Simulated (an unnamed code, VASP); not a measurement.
# TaS2: VASP beside the unnamed code

Aim: how closely do two programs agree when they are given the same cell, functional and k mesh?

Method: plane waves, with VASP 6.6.1 beside it; band structure at HSE06, spin-orbit coupling, in the unnamed code.

## (1) Starting point

The structure is trigonal, space group P-3m1 (No. 164). Conventional cell: a = 3.366 Å, b = 3.366 Å, c = 5.897 Å, α = 90.00°, β = 90.00°, γ = 120.00°. Nearest to Ta lie 6 S at 2.46 Å. Nearest to S lie 3 Ta at 2.46 Å. Farther neighbours and most contacts between anions are not listed.

## (2) the unnamed code: band structure, HSE06, spin-orbit coupling

The unnamed code runs on its fully relativistic PAW (standard-fr) files.

Levels along a path test the potential and the projectors away from the mesh points.

input.yaml

```yaml
crystal:
  lattice:
    - [3.3660002125, 0.0, 0.0]
    - [-1.6830001063, 2.9150416932, 0.0]
    - [0.0, 0.0, 5.8975]
  atoms:
    - { symbol: Ta, position: [0.0, 0.0, 0.0] }
    - { symbol: S, position: [0.3333333333, 0.6666666667, 0.256226196] }
    - { symbol: S, position: [0.6666666667, 0.3333333333, 0.743773804] }
hamiltonian:
  xc: { exchange: pbe, correlation: pbe, exx: { coeff: 0.25, omega: 0.2 } }
  pseudopotentials: { kind: paw_fr }
magnetization:
  noncollinear: true
  spin_orbit: true
kpoints:
  mp_grid: { grid: [5, 5, 3] }
  band_path:
    path:
      - [0.0, 0.0, 0.0]
      - [0.44444, 0.0, 0.0]
      - [0.38889, 0.22222, 0.0]
      - [0.18519, 0.18519, 0.0]
      - [0.0, 0.0, 0.11111]
      - [0.0, 0.0, 0.5]
      - [0.44444, 0.0, 0.5]
      - [0.38889, 0.22222, 0.5]
      - [0.18519, 0.18519, 0.5]
      - [0.5, 0.0, 0.38889]
      - [0.33333, 0.33333, 0.0]
      - [0.33333, 0.33333, 0.5]
    npoints: 1
scf:
  occupations: { method: gaussian, width: 0.03 }
  n_extra_bands: 14
output:
  forces: true
  stress: true
  eigenvalues: true
```

The run is started by

```sh
$ dft run input.yaml --threads 4 --pin off --max-ram 9216MiB --backend cpu --events-out ev --progress --plain --runs-dir out
```

Numbers of over 12 decimals in the logs are rounded to 6 here.

Output:

```text
Warning: output.stress: scf.convergence.dr2_threshold = 1e-7 eV (the SCF's general default) is looser than the 3e-10 eV advised for a printed stress (1e-10 eV for each atom of the cell: 3). What an SCF threshold leaves in a stress goes as its square root, and in the free energy as the threshold itself, and one threshold admits the most on a small cell: [figures from the program's tests cut] Set scf.convergence.dr2_threshold to 3e-10 eV or tighter. The threshold is an SCF's pass mark: one that does not reach it within its budget of iterations ends unconverged, or closes short of it on a stop that the run arms, and scf.convergence.dr2_threshold's page says what that costs each kind of run
Warning: output.stress: scf.exx.energy_threshold = 1e-6 eV is looser than the 3e-8 eV advised for a stress under a hybrid functional (1e-8 eV for each atom of the cell: 3). Every SCF of the exchange loop can meet its threshold on dr2 while the loop round them stops early: no threshold on dr2 bounds what that leaves in the stress. Set scf.exx.energy_threshold to 3e-8 eV or tighter. The threshold is the loop's pass mark: a loop that does not reach it within its budget of cycles ends unconverged, and scf.exx.energy_threshold's page has the law
scf.n_extra_bands = 14 over 25 filled bands (N_el = 25.0): the run solves 39 bands
Engine: dft, aarch64-unknown-linux-gnu
Pseudopotentials: kind: paw_fr
Pseudopotential: Ta, paw_fr, valence charge 13, recommended cutoff 420 eV (normal), Ta.paw#standard-fr
Pseudopotential: S, paw_fr, valence charge 6, recommended cutoff 420 eV (normal), S.paw#standard-fr
Functional definition: unnamed
  parameter a_1 = 0.25
  parameter omega_1 = 0.2/angstrom
  exchange = pbe_x + (-a_1)*pbe_x_sr(omega_1) + a_1*exact_x_sr(omega_1)
  correlation = pbe_c
non-collinear run that drives no moment, with spin-orbit: no starting moment large enough to seed its density (crystal.atoms[].spin), no starting occupations that ask for one, no magnetisation constraint and no magnetic field, so the semilocal B_xc is pinned to zero
Crystal: 3 atoms, lattice volume = 57.866 Å³
Basis set: ecut = 420 eV, 1135 PW (Γ), exchange–correlation on 48×48×80 points (8 copies of the dense FFT grid, shifted against one another)
Bands: 39, of which v1, the nominal top of the filled ones, is band 25 counted from 1 (24 counted from 0)
Symmetry: 12 space group operations + 12 with time reversal
Magnetic group: BNS 164.86 (UNI 1316), of the structure as read, at distance tolerance 3.9e-5 Å
k-points: 12 of 75
Projection manifold: j_resolved (fully-relativistic pseudo-atomic orbitals)
Non-local potential: Ta, projectors of the file, l = 0: 3, l = 1: 4, l = 2: 4, l = 3: 2
Non-local potential: S, projectors of the file, l = 0: 2, l = 1: 4, l = 2: 4
PAW form: soft (Blöchl's): semilocal exchange-correlation on the pseudo side does not see the compensation charge
PAW frozen core: Ta, regenerated for the run's functional, and the local potential with it (the file was generated under x = pbe(κ = 0.804, μ = 0.219515), c = pbe(β = 0.066725))
PAW frozen core: S, regenerated for the run's functional, and the local potential with it (the file was generated under x = pbe(κ = 0.804, μ = 0.219515), c = pbe(β = 0.066725))
PAW one-centre angular grid: Ta, 590 points (default); XC on 64 Gauss nodes
PAW one-centre angular grid: S, 110 points (default); XC on 64 Gauss nodes
Initial density: superposition of atomic densities (chi_scale 0.1, normalization cell, long waves kept (reshape's long-wave potential 0.08 eV rms))
Initial wavefunctions: pseudopotential atomic-orbital guess
Functional: x = pbe(κ = 0.804, μ = 0.219515), c = pbe(β = 0.066725), warm-up for x = pbe(κ = 0.804, μ = 0.219515) + 0.25 (exact − pbe) at short range (hse, ω = 0.2 Å⁻¹), c = pbe(β = 0.066725)
SCF iter   1: F=—  HF=-11763.172998 eV  |F-HF|=—  |Δ(HF+E_count)|=         —  Δρ=5.23e-2  dr2=6.03e0  dr2_m=0.00e0 (ungated)  ethr=1.00e-1  |M|=0.00e0 ∫|m|=0.00e0 μB  |m|>n=0.0e0 m-floor=0.0e0 τ_xc=0.0e0  β_m=0.30  ⟨swp⟩=5.2  Hψ=1673  notcnv=0
preconditioner: auto → none  [insulator: Δε(μ)=0.072 eV  Ē_g=10.200 eV  σ=0.030 eV  W_gap=0.74  n_scr=10 (ndim 8)  ℏωp=20.1 eV  f_vac=0.000  D(μ)=2.48/eV (n_scr^D=22)]
SCF iter   2: F=—  HF=-11762.346439 eV  |F-HF|=—  |Δ(HF+E_count)|=   8.27e-1  Δρ=3.58e-2  dr2=1.65e0  dr2_m=0.00e0 (ungated)  ethr=2.41e-2  |M|=0.00e0 ∫|m|=0.00e0 μB  |m|>n=0.0e0 m-floor=0.0e0 τ_xc=0.0e0  β_m=0.26  ⟨swp⟩=4.2  Hψ=1236  notcnv=0
iter 3 solved again at ethr=5.67e-4 eV; its pass at ethr=6.62e-3 eV (dr2=1.42e-1 eV) is discarded
SCF iter   3: F=—  HF=-11762.041860 eV  |F-HF|=—  |Δ(HF+E_count)|=   3.05e-1  Δρ=1.86e-2  dr2=1.42e-1  dr2_m=0.00e0 (ungated)  ethr=5.67e-4  |M|=0.00e0 ∫|m|=0.00e0 μB  |m|>n=0.0e0 m-floor=0.0e0 τ_xc=0.0e0  β_m=0.44  ⟨swp⟩=3.4  Hψ=2082  notcnv=0  defer=3
SCF iter   4: F=—  HF=-11762.017820 eV  |F-HF|=—  |Δ(HF+E_count)|=   2.40e-2  Δρ=5.48e-3  dr2=1.89e-2  dr2_m=0.00e0 (ungated)  ethr=5.67e-4  |M|=0.00e0 ∫|m|=0.00e0 μB  |m|>n=0.0e0 m-floor=0.0e0 τ_xc=0.0e0  β_m=0.58  ⟨swp⟩=3.2  Hψ=1185  notcnv=0  defer=1
[...]
SCF iter   3: F=—  HF=-11746.053153 eV  |F-HF|=—  |Δ(HF+E_count)|=   2.55e-3  Δρ=2.32e-3  dr2=2.62e-3  dr2_m=0.00e0 (ungated)  ethr=3.69e-5  |M|=0.00e0 ∫|m|=0.00e0 μB  |m|>n=0.0e0 m-floor=0.0e0 τ_xc=0.0e0  β_m=0.47  ⟨swp⟩=2.1  Hψ=902  notcnv=0
SCF iter   4: F=—  HF=-11746.052176 eV  |F-HF|=—  |Δ(HF+E_count)|=   9.77e-4  Δρ=6.21e-4  dr2=1.36e-4  dr2_m=0.00e0 (ungated)  ethr=9.70e-6  |M|=0.00e0 ∫|m|=0.00e0 μB  |m|>n=0.0e0 m-floor=0.0e0 τ_xc=0.0e0  β_m=0.59  ⟨swp⟩=3.2  Hψ=964  notcnv=0
SCF iter   5: F=—  HF=-11746.052188 eV  |F-HF|=—  |Δ(HF+E_count)|=   1.25e-5  Δρ=1.68e-4  dr2=8.77e-6  dr2_m=0.00e0 (ungated)  ethr=4.49e-7  |M|=0.00e0 ∫|m|=0.00e0 μB  |m|>n=0.0e0 m-floor=0.0e0 τ_xc=0.0e0  β_m=0.66  ⟨swp⟩=3.0  Hψ=1001  notcnv=0
SCF iter   6: F=-11746.052190 eV  HF=-11746.052190 eV  |F-HF|=1.52e-7  |Δ(HF+E_count)|=   2.13e-6  Δρ=2.03e-5  dr2=2.56e-7  dr2_m=0.00e0 (ungated)  ethr=2.75e-8  |M|=0.00e0 ∫|m|=0.00e0 μB  |m|>n=0.0e0 m-floor=0.0e0 τ_xc=0.0e0  ⟨swp⟩=3.4  Hψ=1107  notcnv=0
SCF 2 stopped early in 6 iterations: F = -11746.052190 eV  dr2 = 2.56e-7
  Residual-converged pass: ⟨swp⟩=3.9  Hψ=1098  notcnv=0  max |occ|·‖R‖ = 6.6e-6 eV (tolerance 6.7e-6 eV)  dr2=2.59e-7  dr2_m=0.00e0 (ungated)  dr2_onsite=5.56e-9  max |Δocc| = 4.1e-9
  greatest PAW one-centre occupation: 0.997 electrons in one spin orbital (limit 2), on the Ta atom at site 0 (counted from 0), in its partial waves of l = 0
hybrid outer 1: dexx = +6.766e-3 eV, tail = 8.52e-6 eV
Projection manifold: j_resolved (fully-relativistic pseudo-atomic orbitals)
Exchange kernel: α = 0.2500, screened, ω = 0.2000 Å⁻¹, Wigner–Seitz truncation, v(0) = 1117.4211 eV·Å³, q-mesh 5×5×3, nearest image of the exchange supercell L = 16.83 Å, pair-density grid 15×15×25, without the augmentation charges, whose exchange is taken in its separable form by FFT convolution over the k-point mesh (sized by the pseudopotential files, 20×20×40 at the most), smooth part of the exact exchange by density-matrix convolution
Frozen-core exchange: fock
SCF iter   1: F=—  HF=-11746.052134 eV  |F-HF|=—  |Δ(HF+E_count)|=         —  Δρ=6.31e-5  dr2=9.82e-7  dr2_m=0.00e0 (ungated)  ethr=1.70e-7  |M|=0.00e0 ∫|m|=0.00e0 μB  |m|>n=0.0e0 m-floor=0.0e0 τ_xc=0.0e0  β_m=0.30  ⟨swp⟩=6.2  Hψ=1330  notcnv=0
preconditioner: auto → none  [insulator: Δε(μ)=0.152 eV  Ē_g=11.880 eV  σ=0.030 eV  W_gap=0.75  n_scr=10 (ndim 8)  ℏωp=20.1 eV  f_vac=0.009  D(μ)=0.80/eV (n_scr^D=2)]
SCF iter   2: F=—  HF=-11746.052134 eV  |F-HF|=—  |Δ(HF+E_count)|=   7.92e-9  Δρ=4.48e-5  dr2=4.26e-7  dr2_m=0.00e0 (ungated)  ethr=3.83e-9  |M|=0.00e0 ∫|m|=0.00e0 μB  |m|>n=0.0e0 m-floor=0.0e0 τ_xc=0.0e0  β_m=0.51  ⟨swp⟩=3.2  Hψ=866  notcnv=0
SCF iter   3: F=—  HF=-11746.052134 eV  |F-HF|=—  |Δ(HF+E_count)|=   1.78e-7  Δρ=9.24e-6  dr2=8.25e-8  dr2_m=0.00e0 (ungated)  ethr=1.70e-9  |M|=0.00e0 ∫|m|=0.00e0 μB  |m|>n=0.0e0 m-floor=0.0e0 τ_xc=0.0e0  β_m=0.47  ⟨swp⟩=3.7  Hψ=916  notcnv=0
SCF iter   4: F=—  HF=-11746.052134 eV  |F-HF|=—  |Δ(HF+E_count)|=   1.95e-8  Δρ=2.67e-6  dr2=6.59e-9  dr2_m=0.00e0 (ungated)  ethr=3.16e-10  |M|=0.00e0 ∫|m|=0.00e0 μB  |m|>n=0.0e0 m-floor=0.0e0 τ_xc=0.0e0  β_m=0.46  ⟨swp⟩=4.0  Hψ=857  notcnv=0
SCF iter   5: F=-11746.052134 eV  HF=-11746.052134 eV  |F-HF|=3.95e-10  |Δ(HF+E_count)|=   1.44e-9  Δρ=1.17e-6  dr2=6.65e-10  dr2_m=0.00e0 (ungated)  ethr=2.39e-11  |M|=0.00e0 ∫|m|=0.00e0 μB  |m|>n=0.0e0 m-floor=0.0e0 τ_xc=0.0e0  ⟨swp⟩=4.3  Hψ=1081  notcnv=0  defer=3
SCF 3 converged in 5 iterations: F = -11746.052134 eV  dr2 = 6.65e-10
  Residual-converged pass: ⟨swp⟩=3.5  Hψ=994  notcnv=0  max |occ|·‖R‖ = 2.7e-7 eV (tolerance 2.7e-7 eV)  dr2=6.68e-10  dr2_m=0.00e0 (ungated)  dr2_onsite=2.90e-11  max |Δocc| = 1.3e-13
hybrid outer 2: dexx = +3.273e-7 eV, tail = 6.44e-9 eV, Δε = 1.57e-3 eV (about 3.98e-5 eV left of the loop's levels), ΔF = 5.47e-5 eV/Å (tail 3.26e-4)
NSCF: frozen V_eff on 12 k-points
hybrid SCF converged: 2 outer / 11 inner (+10 warm-up), last move |dexx| = 3.27e-7 eV, tail = 6.44e-9 eV
Magnetization: |M| = 0.0000 μB,  M = (+0.0000, +0.0000, +0.0000) μB
Absolute magnetization: 0.0000 μB (∫|m|)
  site 0: m = (+0.0000, +0.0000, +0.0000) μB, |m| = 0.0000 μB  (R = 1.02 Å)
  site 1: m = (+0.0000, +0.0000, +0.0000) μB, |m| = 0.0000 μB  (R = 1.02 Å)
  site 2: m = (+0.0000, +0.0000, +0.0000) μB, |m| = 0.0000 μB  (R = 1.02 Å)
Free energy (F): -11746.052134 eV
Frozen-core exchange: fock
Harris-Foulkes:  -11746.052134 eV  (|F-HF|=3.95e-10)
Internal energy: -11746.051774 eV  (E = F + TS)
E sigma→0 (E₀):  -11746.051954 eV
Entropy (-TS):   -0.000360 eV (-0.120 meV/atom)
Fermi energy:    10.534552 eV
--- Per-component energies (eV) ---
  E_band       = -234.056366
  E_kinetic    = 577.770277
  E_local      = -1378.878236  (includes V_loc(G=0)·N_el)
  E_nonlocal   = 69.717130
  E_hartree    = 519.271191
  E_xc         = -330.012990
  E_vxc        = -302.742472  (∫ρ·V_xc dr)
  E_exx        = -58.951559  (= α·E_x^exact, valence–valence)
  E_paw        = -9623.609284  (= ΣΔE_a)
  E_vpaw       = -120.562835  (= ΣTr[D̂ρ^β])
  E_aug_tail   = 0.000136  (compensation charges beyond the density's cutoff)
  E_ewald      = -1517.821215
  E_core_change = -3.537225  (= ΣΔE_core)
  E_smearing   = -0.000360  (= −TS)
  E_closure    = -0.000000  (closes the sum)
  Σ components = -11746.052134   (vs F -11746.052134, Δ=-1.82e-12)
--- Forces (eV/Å), atoms counted from 1 ---
  atom   1  Ta    -0.00000000     0.00000000     0.00000000
  atom   2  S      0.00000000     0.00000000    -0.11188490
  atom   3  S      0.00000000    -0.00000000     0.11188490
  max |Σ_I F_I| component: 1.16e-18 eV/Å
--- Stress (GPa, compression-positive) ---
        0.698217       0.000000       0.000000
        0.000000       0.698217      -0.000000
        0.000000      -0.000000       1.739239
  P = ⅓ Tr σ = 1.0452 GPa (10.452 kbar)
--- Band table (eV; the first three rows and the last of 12) ---
  k-point 0: bands = [... 21 lower, 9.2079, 9.3558, 9.3558, 10.3971, 10.3971, 10.6860, 10.6860, 11.0029, ... 10 higher]
  k-point 1: bands = [... 21 lower, 9.0644, 9.2264, 9.2264, 10.5489, 10.5489, 10.6570, 10.6570, 11.7186, ... 10 higher]
  k-point 2: bands = [... 21 lower, 7.9997, 8.4091, 8.4091, 10.1637, 10.1637, 11.8519, 11.8519, 12.1372, ... 10 higher]
  k-point 11: bands = [... 21 lower, 6.0093, 6.8022, 6.8022, 10.8401, 10.8401, 12.8933, 12.8933, 13.3273, ... 10 higher]
```

Run time: 3.9 min. Hardware: 4 threads of Arm Neoverse N1, shared host; peak memory 1.5 GiB.

In the SCF lines HF is the Harris–Foulkes energy and dr2 the Hartree energy of the density residual, in eV; the loop may stop once dr2 is under the threshold and the program's other checks hold. Hψ counts applications of the Hamiltonian.

(Part 1 of 2 ends here.)

[Lines on the potential files, build, host, timing and source positions are cut from VASP's logs without a mark.]

[Logs are printed without paths, hosts, clocks, repeated set-up lines and the standing remarks that a program may print on its own settings, such as how far it seeks lower states.]

[Hosts, paths, dates, database ids (printed as entryN), source tags and the programs' standing remarks are cut or masked in the printed files.]
